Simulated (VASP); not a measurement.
# Cr3B4: convergence with the k-mesh and smearing

A convergence test on Cr3B4: the k-mesh and smearing. The series runs use PBEsol. The k-mesh tried: 2 2 2; 3 3 3; 4 4 4; 5 5 5; 7 7 7; 9 9 9; 11 11 11; 14 14 14. The smearing tried: ISMEAR = 0, SIGMA = 0.01; ISMEAR = 0, SIGMA = 0.05; ISMEAR = 0, SIGMA = 0.1; ISMEAR = 0, SIGMA = 0.2; ISMEAR = 0, SIGMA = 0.5; ISMEAR = 2, SIGMA = 0.01; ISMEAR = 2, SIGMA = 0.05; ISMEAR = 2, SIGMA = 0.1; ISMEAR = 2, SIGMA = 0.2; ISMEAR = 2, SIGMA = 0.5; ISMEAR = -5. The start is a cell from a database of measured crystal structures.

Method: PBEsol, spin-polarised from a ferromagnetic start; plane waves and PAW (Cr_pv, B), in VASP 6.6.1.

### Step 1. The starting structure

It takes space group Immm (No. 71, orthorhombic). The conventional cell has a = 2.952 Å, b = 2.986 Å, c = 13.020 Å, α = 90.00°, β = 90.00°, γ = 90.00°. Nearest to Cr lie 7 B at 2.17 to 2.27 Å. Nearest to Cr lie 12 B at 2.26 to 2.35 Å. Nearest to B lie 2 B at 1.77 Å and 7 Cr at 2.19 to 2.35 Å. Nearest to B lie 3 B at 1.69 to 1.77 Å and 6 Cr at 2.17 to 2.26 Å. Farther neighbours are not listed.

### Step 2. K-mesh: 2 2 2

The sum over the zone converges with the mesh, fast for insulators and slowly for metals. PBEsol restores the gradient expansion of exchange and is tuned for the cells of solids.

Contents of INCAR:

```
SYSTEM = Cr3B4
PREC = Accurate
ENCUT = 420
EDIFF = 1E-06
NELM = 100
ISMEAR = -1
SIGMA = 0.05
LREAL = .FALSE.
ALGO = Normal
GGA = PS
NBANDS = 40
ISPIN = 2
MAGMOM = 3 3 3 0 0 0 0
LASPH = .TRUE.
LMAXMIX = 4
LORBIT = 11
LWAVE = .FALSE.
LCHARG = .FALSE.
NCORE = 8
ISIF = 2
```

Contents of POSCAR:

```
Cr3B4
1.0
   -2.9520000000      0.0000000000      0.0000000000
    0.0000000000      2.9860000000      0.0000000000
    1.4760000000     -1.4930000000     -6.5100000000
Cr B
3 4
Direct
    0.8139000000      0.8139000000      0.6278000000
    0.1861000000      0.1861000000      0.3722000000
    0.5000000000      0.0000000000      0.0000000000
    0.6393000000      0.6393000000      0.2786000000
    0.3607000000      0.3607000000      0.7214000000
    0.0649000000      0.5649000000      0.1298000000
    0.9351000000      0.4351000000      0.8702000000
```

Contents of KPOINTS:

```
Automatic mesh
0
Gamma
2 2 2
0 0 0
```

The projector-augmented-wave data sets are Cr_pv and B (PBE family, release 64).

Command:

```sh
$ mpirun -np 8 vasp_std
```

Output:

```text
[banner, memory and clock lines left out]
running    8 mpi-ranks, on    1 nodes
 distrk:  each k-point on    8 cores,    1 groups
 distr:  one band on    8 cores,    1 groups

 POSCAR found type information on POSCAR CrB
 POSCAR found :  2 types and       7 ions
|                                                                             |
|           W    W    AA    RRRRR   N    N  II  N    N   GGGG   !!!           |
|           W    W   A  A   R    R  NN   N  II  NN   N  G    G  !!!           |
|           W    W  A    A  R    R  N N  N  II  N N  N  G       !!!           |
|           W WW W  AAAAAA  RRRRR   N  N N  II  N  N N  G  GGG   !            |
|           WW  WW  A    A  R   R   N   NN  II  N   NN  G    G                |
|           W    W  A    A  R    R  N    N  II  N    N   GGGG   !!!           |
|                                                                             |
|     For optimal performance we recommend to set                             |
|       NCORE = 2 up to number-of-cores-per-socket                            |
|     NCORE specifies how many cores store one orbital (NPAR=cpu/NCORE).      |
|     This setting can greatly improve the performance of VASP for DFT.       |
|     The default, NCORE=1 might be grossly inefficient on modern             |
|     multi-core architectures or massively parallel machines. Do your        |
|     Unfortunately you need to use the default for GW and RPA                |
|     calculations (for HF NCORE is supported but not extensively tested      |
|     yet).                                                                   |
|                                                                             |

|                                                                             |
|               ----> ADVICE to this user running VASP <----                  |
|                                                                             |
|     You enforced a specific xc type in the INCAR file but a different       |
|     [... a line on the potential file left out ...]
|     I HOPE YOU KNOW WHAT YOU ARE DOING!                                     |
|                                                                             |

 LDA part: xc-table for (Slater+PW92), standard interpolation
 POSCAR, INCAR and KPOINTS ok, starting setup
 FFT: planning ... GRIDC
 FFT: planning ... GRID_SOFT
 FFT: planning ... GRID
 WAVECAR not read
 entering main loop
       N       E                     dE             d eps       ncg     rms          rms(c)
DAV:   1     0.478203815646E+03    0.47820E+03   -0.21842E+04   808   0.117E+03
DAV:   2    -0.446294392365E+02   -0.52283E+03   -0.49333E+03   808   0.395E+02
DAV:   3    -0.735443883731E+02   -0.28915E+02   -0.28077E+02   944   0.103E+02
DAV:   4    -0.740749877793E+02   -0.53060E+00   -0.52756E+00   896   0.131E+01
DAV:   5    -0.740922545033E+02   -0.17267E-01   -0.17259E-01  1128   0.207E+00    0.429E+01
DAV:   6    -0.659854031883E+02    0.81069E+01   -0.85403E+01   936   0.786E+01    0.256E+01
DAV:   7    -0.703943581782E+02   -0.44090E+01   -0.77586E+01   936   0.592E+01    0.281E+01
DAV:   8    -0.618537796881E+02    0.85406E+01   -0.15109E+01   976   0.257E+01    0.942E+00
DAV:   9    -0.614600212386E+02    0.39376E+00   -0.14201E+00   912   0.899E+00    0.341E+00
DAV:  10    -0.615142838540E+02   -0.54263E-01   -0.17337E-01   952   0.257E+00    0.219E+00
DAV:  11    -0.615381307286E+02   -0.23847E-01   -0.40844E-02   952   0.137E+00    0.103E+00
DAV:  12    -0.615414035536E+02   -0.32728E-02   -0.13477E-02  1008   0.974E-01    0.386E-01
DAV:  13    -0.615422733727E+02   -0.86982E-03   -0.34687E-03   968   0.457E-01    0.239E-01
DAV:  14    -0.615423072353E+02   -0.33863E-04   -0.43939E-04  1008   0.188E-01    0.930E-02
DAV:  15    -0.615423519344E+02   -0.44699E-04   -0.54308E-05   936   0.560E-02    0.411E-02
DAV:  16    -0.615423646301E+02   -0.12696E-04   -0.18311E-05  1008   0.353E-02    0.186E-02
DAV:  17    -0.615423663161E+02   -0.16860E-05   -0.36493E-06   824   0.130E-02    0.828E-03
DAV:  18    -0.615423672868E+02   -0.97067E-06   -0.74745E-07   592   0.641E-03
   1 F= -.61542367E+02 E0= -.61524588E+02  d E =-.355590E-01  mag=     0.0001
```

Run time: 4.2 s. Hardware: 8 MPI ranks of Intel Xeon 6975P-C (Granite Rapids), shared host; peak memory 0.83 GiB.

The logs omit lines about the potential files and the build; timing stands in the text.

From OUTCAR (step 2):

```text
ion  position               nearest neighbor table
   1  0.814  0.814  0.628-   7 2.17   7 2.17   5 2.19   5 2.19   5 2.19   5 2.19   4 2.27   2 2.68
                             2 2.68   2 2.68   2 2.68   3 2.84   3 2.84
   2  0.186  0.186  0.372-   6 2.17   6 2.17   4 2.19   4 2.19   4 2.19   4 2.19   5 2.27   1 2.68
                             1 2.68   1 2.68   1 2.68   3 2.84   3 2.84
   3  0.500  0.000  0.000-   6 2.26   6 2.26   6 2.26   6 2.26   7 2.26   7 2.26   7 2.26   7 2.26
                             5 2.35   5 2.35   4 2.35   4 2.35   1 2.84   2 2.84   2 2.84   1 2.84
   4  0.639  0.639  0.279-   6 1.77   6 1.77   2 2.19   2 2.19   2 2.19   2 2.19   1 2.27   3 2.35
                             3 2.35
   5  0.361  0.361  0.721-   7 1.77   7 1.77   1 2.19   1 2.19   1 2.19   1 2.19   2 2.27   3 2.35
                             3 2.35
   6  0.065  0.565  0.130-   7 1.69   4 1.77   4 1.77   2 2.17   2 2.17   3 2.26   3 2.26   3 2.26
                             3 2.26
   7  0.935  0.435  0.870-   6 1.69   5 1.77   5 1.77   1 2.17   1 2.17   3 2.26   3 2.26   3 2.26
                             3 2.26

  LATTYP: Found a body centered orthorhombic cell.
 ALAT       =     2.9520000000
 B/A-ratio  =     1.0115176152
 C/A-ratio  =     4.4105691057

 Subroutine GETGRP returns: Found  8 space group operations
 (whereof  8 operations were pure point group operations)

The static configuration has the point symmetry D_2h.

 Found      5 irreducible k-points:

   k-points           NKPTS =      5   k-points in BZ     NKDIM =      5   number of bands    NBANDS=     40

   dimension x,y,z NGX =    20 NGY =   20 NGZ =   48
   dimension x,y,z NGXF=    40 NGYF=   40 NGZF=   96

   ENCUT  =  420.0 eV  30.87 Ry    5.56 a.u.   4.93  4.99 11.43*2*pi/ulx,y,z

   NELECT =      48.0000    total number of electrons

 k-points in reciprocal lattice and weights: Automatic mesh
   0.00000000  0.00000000  0.00000000       0.125
   0.50000000  0.00000000  0.00000000       0.250
   0.00000000  0.50000000  0.00000000       0.250
   0.50000000  0.50000000  0.00000000       0.250
   0.00000000  0.00000000  0.50000000       0.125

 average (electrostatic) potential at core
       1 -66.2100       2 -66.2100       3 -66.5567       4 -22.3016       5 -22.3016
       6 -22.3566       7 -22.3566

 E-fermi :  10.6661

 spin component 1
 k-point     1 :       0.0000    0.0000    0.0000
  band No.  band energies     occupation
    ...
     21       8.2795      1.00000
     22       9.8805      1.00000
     23       9.9475      1.00000
     24      10.2515      0.99975
     25      10.3321      0.99874
     26      10.9638      0.00259
     27      10.9738      0.00212
     28      11.7017      0.00000
     29      12.0119      0.00000
     30      12.1693      0.00000
    ...

 k-point     2 :       0.5000    0.0000    0.0000
  band No.  band energies     occupation
    ...
     20       7.6647      1.00000
     21       8.0604      1.00000
     22       9.5109      1.00000
     23       9.8064      1.00000
     24       9.8261      1.00000
     25      10.7990      0.06551
     26      10.8033      0.06042
     27      11.0456      0.00050
     28      11.2159      0.00002
     29      11.6355      0.00000
    ...

 k-point     3 :       0.0000    0.5000    0.0000
  band No.  band energies     occupation
    ...
     21       8.5461      1.00000
     22       8.8765      1.00000
     23       9.5201      1.00000
     24       9.5901      1.00000
     25      10.5615      0.89015
     26      10.8026      0.06119
     27      11.1931      0.00003
     28      11.3415      0.00000
     29      11.3686      0.00000
     30      12.5687      0.00000
    ...

 k-point     4 :       0.5000    0.5000    0.0000
  band No.  band energies     occupation
    ...
     18       6.0353      1.00000
     19       6.4490      1.00000
     20       6.6682      1.00000
     21       8.1970      1.00000
     22       8.1971      1.00000
     23      11.0172      0.00089
     24      11.2454      0.00001
     25      11.2547      0.00001
     26      11.3045      0.00000
     27      11.3400      0.00000
    ...

 k-point     5 :       0.0000    0.0000    0.5000
  band No.  band energies     occupation
    ...
     22      10.0155      1.00000
     23      10.0728      0.99999
     24      10.2333      0.99983
     25      10.5937      0.80947
     26      10.8586      0.02082
     27      10.8972      0.00972
     28      11.0182      0.00087
     29      11.1312      0.00009
     30      11.7297      0.00000
     31      13.1267      0.00000
    ...

 spin component 2
 k-point     1 :       0.0000    0.0000    0.0000
  band No.  band energies     occupation
    ...
     21       8.2800      1.00000
     22       9.8805      1.00000
     23       9.9480      1.00000
     24      10.2506      0.99975
     25      10.3340      0.99870
     26      10.9653      0.00251
     27      10.9751      0.00206
     28      11.6999      0.00000
     29      12.0140      0.00000
     30      12.1675      0.00000
    ...

  Total       -0.9039273     -6.1282947     -6.2539545     -0.0000000      0.0000000      0.0000000
  in kB      -25.2381155   -171.1051504   -174.6136353     -0.0000000      0.0000000      0.0000000
  external PRESSURE =    -123.6523004 kB  Pullay stress =       0.0000000 kB

  energy-cutoff  :      420.00
  volume of cell :       57.38
      direct lattice vectors                 reciprocal lattice vectors
    -2.952000000  0.000000000  0.000000000    -0.338753388  0.000000000 -0.076804916
     0.000000000  2.986000000  0.000000000     0.000000000  0.334896182 -0.076804916
     1.476000000 -1.493000000 -6.510000000     0.000000000  0.000000000 -0.153609831

 POSITION                                       TOTAL-FORCE (eV/Angst)
 -----------------------------------------------------------------------------------
     -1.47600      1.49300     -4.08698         0.000000     -0.000000     -0.548276
     -0.00000      0.00000     -2.42302        -0.000000      0.000000      0.548276
     -1.47600      0.00000      0.00000         0.000000      0.000000      0.000000
     -1.47600      1.49300     -1.81369        -0.000000      0.000000     -0.001057
      0.00000      0.00000     -4.69631         0.000000     -0.000000      0.001057
      0.00000      1.49300     -0.84500        -0.000000      0.000000     -1.101669
     -1.47600      0.00000     -5.66500         0.000000     -0.000000      1.101669
 -----------------------------------------------------------------------------------
    total drift:                                0.000000     -0.000000     -0.000000

  FREE ENERGIE OF THE ION-ELECTRON SYSTEM (eV)
  ---------------------------------------------------
  free  energy   TOTEN  =       -61.5423672868 eV

  energy  without entropy=      -61.5068082754  energy(sigma->0) =      -61.52458778

 total charge
# of ion       s       p       d       tot
------------------------------------------
    1        0.323   6.439   4.318  11.080
    2        0.323   6.439   4.318  11.080
    3        0.282   6.384   4.379  11.046
    4        0.692   1.239   0.000   1.930
    5        0.692   1.239   0.000   1.930
    6        0.683   1.354   0.000   2.037
    7        0.683   1.354   0.000   2.037
--------------------------------------------------
tot          3.678  24.447  13.015  41.140

 magnetization (x)
# of ion       s       p       d       tot
------------------------------------------
    1        0.000   0.000   0.001   0.001
    2        0.000   0.000   0.001   0.001
    3       -0.000  -0.000  -0.003  -0.003
    4       -0.000   0.000   0.000   0.000
    5       -0.000   0.000   0.000   0.000
    6        0.000   0.000   0.000   0.000
    7        0.000   0.000   0.000   0.000
--------------------------------------------------
tot         -0.000   0.000   0.000   0.000

[... 4 further parts left out ...]
```

The moments of the start collapse, so the state is non-magnetic; other starts or orders were not tried. The PAW data sets were made with PBE, which is usual practice but a small mismatch for other functionals.

Numbers from this step:

| Property | Result |
| --- | --- |
| electronic steps | 18 |
| electrons | 48 |
| bands | 40 |
| irreducible k points | 5 |
| symmetry operations | 8 |
| free energy (TOTEN) | -61.5424 eV |
| energy at zero smearing | -61.5246 eV |
| Fermi energy | 10.67 eV |
| pressure | -12.37 GPa |
| metallic | yes |

Spin moment in the PAW sphere by atom:

```tsv
atom	spin moment in the PAW sphere (μB)
Cr1	0.0010
Cr2	0.0010
Cr3	-0.0030
B4	0.0000
B5	0.0000
B6	0.0000
B7	0.0000
```

The series starts at -8.7892 eV an atom and -12.37 GPa, after 18 cycles in 4.2 s.

### Step 3. K-mesh: 3 3 3

Edit INCAR of step 2 so:

```diff
@@ -18,3 +18,4 @@
 LCHARG = .FALSE.
-NCORE = 8
+KPAR = 2
+NCORE = 4
 ISIF = 2
```

POSCAR is that of step 2.

Contents of KPOINTS:

```
Automatic mesh
0
Gamma
3 3 3
0 0 0
```

Command:

```sh
$ mpirun -np 8 vasp_std
```

Output:

```text
[banner, memory and clock lines left out]
running    8 mpi-ranks, on    1 nodes
[...]
[... a notice as in an earlier step ...]

 LDA part: xc-table for (Slater+PW92), standard interpolation
 POSCAR, INCAR and KPOINTS ok, starting setup
[...]
entering main loop
       N       E                     dE             d eps       ncg     rms          rms(c)
DAV:   1     0.473932844419E+03    0.47393E+03   -0.22040E+04  1288   0.118E+03
DAV:   2    -0.468103203704E+02   -0.52074E+03   -0.49317E+03  1312   0.396E+02
DAV:   3    -0.740883732934E+02   -0.27278E+02   -0.26570E+02  1464   0.101E+02
DAV:   4    -0.745484890216E+02   -0.46012E+00   -0.45871E+00  1496   0.125E+01
[...]
DAV:  17    -0.621518844269E+02   -0.35495E-05   -0.50554E-05  1480   0.449E-02    0.382E-02
DAV:  18    -0.621518894780E+02   -0.50510E-05   -0.21137E-05  1624   0.384E-02    0.129E-02
DAV:  19    -0.621518899000E+02   -0.42205E-06   -0.11803E-06  1088   0.740E-03
   1 F= -.62151890E+02 E0= -.62131441E+02  d E =-.408985E-01  mag=     1.4596
```

The job ended after 4.8 s (8 MPI ranks; peak memory 0.99 GiB).

From OUTCAR (step 3):

```text
  Total       -3.7489453     -5.6993650     -4.4024905      0.0000000      0.0000000      0.0000000
  in kB     -104.6724877   -159.1292101   -122.9198068      0.0000000      0.0000000      0.0000000
  external PRESSURE =    -128.9071682 kB  Pullay stress =       0.0000000 kB

 POSITION                                       TOTAL-FORCE (eV/Angst)
 -----------------------------------------------------------------------------------
     -1.47600      1.49300     -4.08698         0.000000      0.000000      0.021546
     -0.00000      0.00000     -2.42302        -0.000000     -0.000000     -0.021546
     -1.47600      0.00000      0.00000         0.000000      0.000000      0.000000
     -1.47600      1.49300     -1.81369         0.000000      0.000000     -0.212671
      0.00000      0.00000     -4.69631         0.000000      0.000000      0.212671
      0.00000      1.49300     -0.84500        -0.000000      0.000000     -0.316760
     -1.47600      0.00000     -5.66500         0.000000     -0.000000      0.316760
 -----------------------------------------------------------------------------------
    total drift:                                0.000000     -0.000000     -0.000000

  FREE ENERGIE OF THE ION-ELECTRON SYSTEM (eV)
  ---------------------------------------------------
  free  energy   TOTEN  =       -62.1518899000 eV

  energy  without entropy=      -62.1109914335  energy(sigma->0) =      -62.13144067

 magnetization (x)
# of ion       s       p       d       tot
------------------------------------------
    1       -0.000  -0.002   0.176   0.174
    2       -0.000  -0.002   0.176   0.174
    3        0.006   0.008   1.136   1.150
    4       -0.002  -0.015   0.000  -0.017
    5       -0.002  -0.015   0.000  -0.017
    6       -0.003  -0.012   0.000  -0.016
    7       -0.003  -0.012   0.000  -0.016
--------------------------------------------------
tot         -0.006  -0.050   1.488   1.432

[... 1 part as in an earlier step ...]

[... 2 further parts left out ...]
[key lines of the parts left out:]
E-fermi :  10.4818
```

The magnetic state follows from one typed start and may not be the lowest.

Against the run before the energy moves by -86.69 meV an atom and the pressure by -0.53 GPa, after 19 cycles in 4.8 s.

(Part 1 of 5 ends here.)

[Lines on the potential files, build, host, timing and source positions are cut from VASP's logs without a mark.]

[Logs are printed without paths, hosts, clocks, repeated set-up lines and the standing remarks that a program may print on its own settings, such as how far it seeks lower states.]

[Hosts, paths, dates, database ids (printed as entryN), source tags and the programs' standing remarks are cut or masked in the printed files.]

[A measured line is paired with the nearest computed mode of its activity, which favours agreement.]

[In band tables of VASP the shares of atoms and orbitals are scaled to a sum of 1 inside the atoms' spheres.]
